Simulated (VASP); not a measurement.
# A VASP study of IrCl2 (BLYP + D3(BJ)): structure first, properties next, part 3 of 4

Wanted: the relaxed cell of IrCl2 and its properties. The cell is invented: other elements were put on sites of a known structure type. It may not be a known or stable phase.

VASP 6.6.1, plane waves and PAW; the level of theory is named at each step.

Still holding for the runs below: This run has no spin polarisation, although Ir can carry a moment. Its electron count is odd, so without a moment it is a metal by construction.

So far. Step 3 (Full relaxation (BLYP + D3(BJ))): It ends with a largest force of 0.004 eV/Å and a pressure of -0.03 GPa. Step 4 (Density, ELF and potential (BLYP + D3(BJ))): In this run the pressure is -0.04 GPa, small enough to go on. The relaxed cell has a = 3.799, c = 4.716 Å (conventional setting).

The database entry behind the starting cell differs from later determinations by our own check (c about 0.7 % long), so it need not match the best structure at ambient conditions.

## (5) Band structure (BLYP + D3(BJ))

Level of this step: BLYP with D3(BJ), no spin polarisation; plane waves and PAW (Ir, Cl); invented cell (VASP).

The mesh alone shows little of the dispersion and can miss band extrema, so KPOINTS_OPT adds a path through the symmetry points after the self-consistent cycle.

Contents of INCAR:

```
SYSTEM = IrCl2
PREC = Accurate
ENCUT = 400
EDIFF = 1E-06
NELM = 100
ISMEAR = 0
SIGMA = 0.05
LREAL = .FALSE.
ALGO = Normal
GGA = B5
ALDAX = 1
AGGAX = 1
AGGAC = 1
ALDAC = 0
IVDW = 12
VDW_S6 = 1
VDW_S8 = 2.6996
VDW_A1 = 0.4298
VDW_A2 = 4.2359
NBANDS = 24
LORBIT = 11
LWAVE = .FALSE.
LCHARG = .FALSE.
```

Contents of POSCAR:

```
IrCl2
1.0
    3.7985679874      0.0000000000      0.0000000000
   -1.8992839937      3.2896563667      0.0000000000
    0.0000000000      0.0000000000      4.7160922390
Ir Cl
1 2
Direct
    0.0000000000      0.0000000000      0.0000000000
    0.3333333300      0.6666666700      0.2477115037
    0.6666666700      0.3333333300      0.7522884963
```

Contents of KPOINTS:

```
Automatic mesh
0
Gamma
7 7 5
0 0 0
```

Contents of KPOINTS_OPT:

```
Line mode
16
Line-mode
Reciprocal
  0.00000000   0.00000000   0.00000000 GAMMA
  0.50000000   0.00000000   0.00000000 M

  0.50000000   0.00000000   0.00000000 M
  0.33333333   0.33333333   0.00000000 K

  0.33333333   0.33333333   0.00000000 K
  0.00000000   0.00000000   0.00000000 GAMMA

  0.00000000   0.00000000   0.00000000 GAMMA
  0.00000000   0.00000000   0.50000000 A

  0.00000000   0.00000000   0.50000000 A
  0.50000000   0.00000000   0.50000000 L

  0.50000000   0.00000000   0.50000000 L
  0.33333333   0.33333333   0.50000000 H

  0.33333333   0.33333333   0.50000000 H
  0.00000000   0.00000000   0.50000000 A

  0.50000000   0.00000000   0.50000000 L
  0.50000000   0.00000000   0.00000000 M

  0.33333333   0.33333333   0.00000000 K
  0.33333333   0.33333333   0.50000000 H
```

Potentials, in the order of the species: Ir and Cl (PBE family, release 64).

Launch:

```console
$ mpirun -np 1 vasp_std
```

Log:

```text
[... set-up lines as in an earlier step ...]
 entering main loop
       N       E                     dE             d eps       ncg     rms          rms(c)
DAV:   1     0.145335090619E+03    0.14534E+03   -0.84945E+03  1544   0.682E+02
DAV:   2    -0.130641765621E+01   -0.14664E+03   -0.13504E+03  1784   0.192E+02
DAV:   3    -0.103941233232E+02   -0.90877E+01   -0.89963E+01  1952   0.545E+01
DAV:   4    -0.105277618228E+02   -0.13364E+00   -0.13356E+00  1864   0.731E+00
DAV:   5    -0.105309759855E+02   -0.32142E-02   -0.32138E-02  2040   0.113E+00    0.156E+01
DAV:   6    -0.102368867514E+02    0.29409E+00   -0.71643E-01  2240   0.886E+00    0.951E+00
DAV:   7    -0.102351786580E+02    0.17081E-02   -0.15084E-01  2304   0.433E+00    0.419E+00
DAV:   8    -0.102298662787E+02    0.53124E-02   -0.29358E-02  2208   0.178E+00    0.312E-01
DAV:   9    -0.102301506629E+02   -0.28438E-03   -0.35810E-03  1984   0.345E-01    0.139E-01
DAV:  10    -0.102301641036E+02   -0.13441E-04   -0.30008E-04  2136   0.106E-01    0.760E-02
DAV:  11    -0.102301528160E+02    0.11288E-04   -0.26170E-05  1888   0.367E-02    0.335E-02
DAV:  12    -0.102301551974E+02   -0.23815E-05   -0.76749E-06  1968   0.165E-02    0.754E-03
DAV:  13    -0.102301551005E+02    0.96891E-07   -0.36445E-07  1360   0.495E-03
   1 F= -.12317726E+02 E0= -.12315203E+02  d E =-.504514E-02
 Start KPOINTS_OPT (optional k-point list driver)
k-point batch [1-32\144]
       N       E                     dE             ncg
DAV:   1     0.441432103920E+04   -0.11621E+05     1544
DAV:   2    -0.163542011869E+03   -0.45779E+04     1808
DAV:   3    -0.438413415886E+03   -0.27487E+03     2000
DAV:   4    -0.442077929091E+03   -0.36645E+01     1848
DAV:   5    -0.442164904413E+03   -0.86975E-01     2048
DAV:   6    -0.442167619998E+03   -0.27156E-02     1928
DAV:   7    -0.442167702920E+03   -0.82922E-04     2080
DAV:   8    -0.442167705481E+03   -0.25617E-05     1408
DAV:   9    -0.442167705789E+03   -0.30773E-06     1480
[...]
k-point batch [129-144\144]
       N       E                     dE             ncg
DAV:   1     0.139550761267E+05   -0.95625E+04      784
DAV:   2     0.116526810999E+05   -0.23024E+04      912
DAV:   3     0.115124066941E+05   -0.14027E+03      952
DAV:   4     0.115104536390E+05   -0.19531E+01      944
DAV:   5     0.115104034938E+05   -0.50145E-01     1008
DAV:   6     0.115104019001E+05   -0.15937E-02     1000
DAV:   7     0.115104018540E+05   -0.46145E-04     1024
DAV:   8     0.115104018525E+05   -0.15227E-05      744
DAV:   9     0.115104018523E+05   -0.15256E-06      720
```

Elapsed: 4.2 min, on 1 MPI rank of AMD EPYC 7R43, shared host; peak memory 0.17 GiB.

From OUTCAR (step 5):

```text
   k-points           NKPTS =     32   k-points in BZ     NKDIM =     32   number of bands    NBANDS=     24

   NELECT =      23.0000    total number of electrons

 E-fermi :   6.3005

 k-point     1 :       0.0000    0.0000    0.0000
  band No.  band energies     occupation
    ...
      7       1.8874      2.00000
      8       2.9990      2.00000
      9       3.7303      2.00000
     10       3.7303      2.00000
     11       4.7063      2.00000
     12       6.6200      0.00000
     13       6.6200      0.00000
     14       8.2823      0.00000
     15       9.8157      0.00000
     16      13.3754      0.00000
    ...

 Edisp (eV)   -2.08757

  Total      -0.01132    -0.01132    -0.02250     0.00000     0.00000     0.00000
  in kB      -0.30785    -0.30785    -0.61179     0.00000     0.00000     0.00000
  external pressure =       -0.41 kB  Pullay stress =        0.00 kB

 POSITION                                       TOTAL-FORCE (eV/Angst)
 -----------------------------------------------------------------------------------
      0.00000      0.00000      0.00000        -0.000000      0.000000      0.000000
     -0.00000      2.19310      1.16823         0.000000     -0.000000      0.005093
      1.89928      1.09655      3.54786        -0.000000      0.000000     -0.005093
 -----------------------------------------------------------------------------------
    total drift:                                0.000000      0.000000     -0.000000

  FREE ENERGIE OF THE ION-ELECTRON SYSTEM (eV)
  ---------------------------------------------------
  free  energy   TOTEN  =       -12.3177255373 eV

  energy  without entropy=      -12.3126803983  energy(sigma->0) =      -12.31520297

[... 9 parts as in an earlier step ...]

[... 7 further parts left out ...]
```

Spin-orbit coupling is off here; with elements this heavy it splits and shifts levels by tenths of an eV or more.

Numbers from this step:

```yaml
bands: 24
pressure: -0.04092 GPa
```

Electronic bands along the path, in eV, zero at the Fermi level; # counts the bands kept:

```
          point     #6     #7     #8     #9    #10    #11   #12   #13
              Γ  -3.30  -2.57  -2.57  -1.59   0.32   0.32  1.98  3.52
0.47 of the way  -4.04  -2.39  -2.08  -1.50   0.15   0.33  3.41  5.05
              M  -5.53  -2.48  -2.11  -2.06   0.09   0.74  3.99  5.50
0.53 of the way  -5.07  -2.31  -2.00  -1.92  -0.09   0.22  3.79  6.49
              K  -4.82  -2.44  -1.81  -1.81  -0.15  -0.15  3.67  7.24
0.47 of the way  -4.36  -2.28  -1.83  -1.70  -0.04   0.30  3.78  5.99
              Γ  -3.30  -2.57  -2.57  -1.59   0.32   0.32  1.98  3.52
0.47 of the way  -4.05  -2.61  -2.61  -1.59   0.55   0.55  2.71  3.92
              A  -4.76  -2.65  -2.65  -1.58   0.86   0.86  3.83  4.25
0.47 of the way  -4.38  -2.35  -2.07  -1.43  -0.20   0.32  3.46  4.95
              L  -4.12  -2.23  -2.10  -1.98   0.18   0.24  3.60  4.39
0.53 of the way  -4.64  -2.07  -1.91  -1.85   0.29   0.31  3.97  5.13
              H  -5.15  -2.09  -1.74  -1.74   0.39   0.39  4.37  5.96
0.53 of the way  -4.19  -2.24  -2.00  -1.55  -0.36   0.33  3.63  5.12
              A  -4.76  -2.65  -2.65  -1.58   0.86   0.86  3.83  4.25
      jump to L  -4.12  -2.23  -2.10  -1.98   0.18   0.24  3.60  4.39
0.47 of the way  -4.54  -2.35  -2.08  -2.04   0.17   0.45  3.65  4.93
              M  -5.53  -2.48  -2.11  -2.06   0.09   0.74  3.99  5.50
      jump to K  -4.82  -2.44  -1.81  -1.81  -0.15  -0.15  3.67  7.24
0.47 of the way  -5.25  -2.27  -1.78  -1.78   0.08   0.08  3.97  6.59
              H  -5.15  -2.09  -1.74  -1.74   0.39   0.39  4.37  5.96
```

Of the projections kept (Ir, Cl), the largest for each band there; the rest of the weight can lie on other orbitals:

```
point       #6       #7       #8       #9      #10      #11      #12      #13
    Γ  Cl 1.00  Ir 1.00  Ir 1.00  Ir 0.91  Ir 0.69  Ir 0.69  Ir 0.59  Ir 0.83
    M  Cl 0.95  Ir 0.90  Ir 0.99  Ir 1.00  Ir 0.77  Ir 0.65  Ir 0.66  Ir 0.57
    K  Cl 0.90  Ir 1.00  Ir 0.88  Ir 0.88  Ir 0.81  Ir 0.81  Ir 0.67  Ir 0.82
    Γ  Cl 1.00  Ir 1.00  Ir 1.00  Ir 0.91  Ir 0.69  Ir 0.69  Ir 0.59  Ir 0.83
    A  Cl 0.95  Ir 1.00  Ir 1.00  Ir 0.92  Ir 0.65  Ir 0.65  Ir 0.54  Ir 0.60
    L  Cl 0.95  Ir 0.93  Ir 1.00  Ir 1.00  Ir 0.74  Ir 0.73  Ir 0.65  Ir 0.58
```

There is no gap at this level.

## (6) Density of states (BLYP + D3(BJ))

A density of states needs more k-points than a total energy; ISMEAR = -5 takes tetrahedra, and LORBIT projects the states on the PAW spheres. The mesh is finer than in the run before.

INCAR: that of step 5 with these lines changed.

```diff
@@ -5,3 +5,3 @@
 NELM = 100
-ISMEAR = 0
+ISMEAR = -5
 SIGMA = 0.05
@@ -23 +23,2 @@
 LCHARG = .FALSE.
+NEDOS = 2001
```

POSCAR is that of step 5.

Contents of KPOINTS:

```
Automatic mesh
0
Gamma
10 10 7
0 0 0
```

Launch:

```console
$ mpirun -np 1 vasp_std
```

Log:

```text
[... set-up lines as in an earlier step ...]
 entering main loop
       N       E                     dE             d eps       ncg     rms          rms(c)
DAV:   1     0.149327988414E+03    0.14933E+03   -0.84162E+03  3864   0.680E+02
DAV:   2    -0.880653547875E+00   -0.15021E+03   -0.13819E+03  4384   0.197E+02
DAV:   3    -0.103891397824E+02   -0.95085E+01   -0.94069E+01  4952   0.554E+01
DAV:   4    -0.105271315010E+02   -0.13799E+00   -0.13794E+00  4672   0.747E+00
DAV:   5    -0.105303674964E+02   -0.32360E-02   -0.32357E-02  5184   0.112E+00    0.156E+01
DAV:   6    -0.102315787907E+02    0.29879E+00   -0.73868E-01  5632   0.892E+00    0.946E+00
DAV:   7    -0.102318284613E+02   -0.24967E-03   -0.15227E-01  5704   0.433E+00    0.416E+00
DAV:   8    -0.102262767842E+02    0.55517E-02   -0.29401E-02  5584   0.180E+00    0.331E-01
DAV:   9    -0.102266036201E+02   -0.32684E-03   -0.36095E-03  4880   0.343E-01    0.145E-01
DAV:  10    -0.102266122791E+02   -0.86590E-05   -0.26309E-04  5592   0.101E-01    0.787E-02
DAV:  11    -0.102266091977E+02    0.30814E-05   -0.20781E-05  4816   0.321E-02    0.312E-02
DAV:  12    -0.102266115428E+02   -0.23451E-05   -0.68260E-06  4944   0.163E-02    0.535E-03
DAV:  13    -0.102266109302E+02    0.61256E-06   -0.30271E-07  3328   0.404E-03
   1 F= -.12314181E+02 E0= -.12314181E+02  d E =0.000000E+00
 -----------------------------------------------------------------------------
|                                                                             |
|           W    W    AA    RRRRR   N    N  II  N    N   GGGG   !!!           |
|           W    W   A  A   R    R  NN   N  II  NN   N  G    G  !!!           |
|           W    W  A    A  R    R  N N  N  II  N N  N  G       !!!           |
|           W WW W  AAAAAA  RRRRR   N  N N  II  N  N N  G  GGG   !            |
|           WW  WW  A    A  R   R   N   NN  II  N   NN  G    G                |
|           W    W  A    A  R    R  N    N  II  N    N   GGGG   !!!           |
|                                                                             |
|     Tetrahedron method does not include variations of the Fermi             |
|     occupations, so forces and stress will be inaccurate. We suggest        |
|     using a different smearing scheme ISMEAR = 1 or 2 for metals in         |
|     relaxations.                                                            |
|                                                                             |
 -----------------------------------------------------------------------------
```

The job ended after 3.1 min (1 MPI rank; peak memory 0.18 GiB).

Parts of OUTCAR (step 6):

```text
   k-points           NKPTS =     80   k-points in BZ     NKDIM =     80   number of bands    NBANDS=     24

   NELECT =      23.0000    total number of electrons

 E-fermi :   6.3063

 k-point     1 :       0.0000    0.0000    0.0000
  band No.  band energies     occupation
    ...
      7       1.8867      2.00000
      8       2.9944      2.00000
      9       3.7194      2.00000
     10       3.7194      2.00000
     11       4.6930      2.00000
     12       6.6159      0.00000
     13       6.6159      0.00000
     14       8.2765      0.00000
     15       9.8138      0.00000
     16      13.3745      0.00000
    ...

 Edisp (eV)   -2.08757

  Total      -0.18703    -0.18703     0.13599     0.00000     0.00000    -0.00000
  in kB      -5.08476    -5.08476     3.69711     0.00000     0.00000    -0.00000
  external pressure =       -2.16 kB  Pullay stress =        0.00 kB

 POSITION                                       TOTAL-FORCE (eV/Angst)
 -----------------------------------------------------------------------------------
      0.00000      0.00000      0.00000        -0.000000      0.000000      0.000000
     -0.00000      2.19310      1.16823        -0.000000      0.000000      0.051161
      1.89928      1.09655      3.54786         0.000000      0.000000     -0.051161
 -----------------------------------------------------------------------------------
    total drift:                                0.000000      0.000000     -0.000000

  FREE ENERGIE OF THE ION-ELECTRON SYSTEM (eV)
  ---------------------------------------------------
  free  energy   TOTEN  =       -12.3141813670 eV

  energy  without entropy=      -12.3141813670  energy(sigma->0) =      -12.31418137

[... 6 parts as in an earlier step ...]

[... 10 further parts left out ...]
```

The DOS at the Fermi level is high for the number of transition-metal atoms. It is one value on this mesh and may be a narrow spike; if it stands, a magnetic instability is possible, which a run without spin can't show. With tetrahedra the forces and stress of a metal are not exact derivatives of the energy.

Numbers from this step:

- irreducible k-points: 80
- free energy (TOTEN): -12.31 eV
- Fermi energy: 6.306 eV
- pressure: -0.2157 GPa
- DOS at the Fermi level: 4.852 states/eV/cell

The density of states has structure finer than the step of the table below, so its rows give means over 0.5 eV, whole bins alone (the curve runs from -12.0 to 7.89 eV). Peaks (eV: height): total -6.69: 7.12, -2.31: 8.06, -2.01: 11.5, -1.78: 7.17; Ir d -2.31: 6.21, -2.01: 9.62, -1.78: 5.53, 0.33: 3.99; Cl p -7.00: 2.31, -6.69: 3.43, -5.63: 2.55, -5.18: 2.58; Ir s -7.83: 0.469, -2.31: 0.201, 3.81: 1.63; Cl s -6.77: 0.059, -0.12: 0.156, 3.58: 0.115, 4.94: 0.0667.

States under -12.0 eV and over 7.9 eV are left out. Table of density of states by energy, zero at the Fermi level; means over each step; values in states/eV/cell:

```
energy (eV)    total     Ir d     Cl p     Ir s     Cl s     Ir p
       -9.0        0        0        0        0        0        0
       -8.5   0.0111   8.7e-4  0.00476  0.00155   6.0e-5   2.0e-5
       -8.0     1.58   0.0986    0.693    0.235   0.0135  0.00701
       -7.5     2.88    0.322     1.32    0.210   0.0304   0.0464
       -7.0     4.11    0.797     1.94   0.0862   0.0326   0.0951
       -6.5     3.40    0.681     1.66   0.0567   0.0182   0.0855
       -6.0     2.31    0.263     1.25   0.0224   0.0117   0.0943
       -5.5     3.74    0.563     2.04   0.0251   0.0245    0.117
       -5.0     2.95    0.334     1.74   0.0133   0.0160   0.0919
       -4.5     1.93    0.116     1.25  0.00484  0.00769   0.0519
       -4.0    0.967   0.0533    0.648  0.00168  0.00361   0.0163
       -3.5    0.110  0.00473   0.0774   6.2e-5   3.9e-4   4.8e-4
       -3.0   5.6e-5   4.6e-5        0        0        0        0
       -2.5     3.03     2.35    0.149   0.0681   0.0110  0.00618
       -2.0     6.95     5.69    0.415   0.0497  0.00579   0.0443
       -1.5     2.02     1.52    0.209   0.0393  0.00646   0.0208
       -1.0        0        0        0        0        0        0
       -0.5    0.193    0.129   0.0259   1.4e-4  0.00792  0.00146
        0.0     4.76     3.04    0.922  0.00575    0.121   0.0208
        0.5     3.02     1.80    0.789  0.00352   0.0205  0.00889
        1.0   0.0181   0.0105  0.00534   7.4e-6   3.0e-5   5.6e-5
        1.5        0        0        0        0        0        0
        2.0  0.00840   7.8e-4   8.6e-4  0.00218  0.00144   2.8e-6
        2.5   0.0915  0.00774   0.0128   0.0249   0.0139   2.9e-4
        3.0    0.311   0.0199   0.0566   0.0982   0.0335  0.00187
        3.5     1.77   0.0800    0.359    0.656   0.0876   0.0126
        4.0     1.91   0.0693    0.419    0.719   0.0349   0.0263
        4.5    0.423  0.00792   0.0317  0.00687   0.0158   0.0698
        5.0     1.37   0.0301    0.101   0.0104   0.0552    0.225
        5.5     1.20   0.0273   0.0854  0.00585   0.0538    0.183
        6.0    0.648   0.0190   0.0582  0.00375   0.0265   0.0889
        6.5     1.07   0.0313   0.0864   0.0122   0.0282    0.179
        7.0     1.48   0.0551    0.130  0.00774   0.0325    0.214
        7.5     1.94   0.0867    0.154  0.00874   0.0297    0.238
```

Force by atom:

```
atom  x (eV/Å)  y (eV/Å)  z (eV/Å)    size
 Ir1    0.0000    0.0000    0.0000  0.0000
 Cl2    0.0000    0.0000    0.0512  0.0512
 Cl3    0.0000    0.0000   -0.0512  0.0512
```

The finer mesh and the other smearing move the Fermi level by +0.01 eV from the 7×7×5 run, a small shift, which tests the Fermi level alone. Of the states within 0.3 eV of the Fermi level, the largest shares in the PAW spheres are Ir d 64 % and Cl p 20 %. The rest lies in smaller channels or between the spheres.

[end of part 3 of 4]

[Lines on the potential files, build, host, timing and source positions are cut from VASP's logs without a mark.]

[Logs are printed without paths, hosts, clocks, repeated set-up lines and the standing remarks that a program may print on its own settings, such as how far it seeks lower states.]

[Hosts, paths, dates, database ids (printed as entryN), source tags and the programs' standing remarks are cut or masked in the printed files.]

[A measured line is paired with the nearest computed mode of its activity, which favours agreement.]

[In band tables of VASP the shares of atoms and orbitals are scaled to a sum of 1 inside the atoms' spheres.]
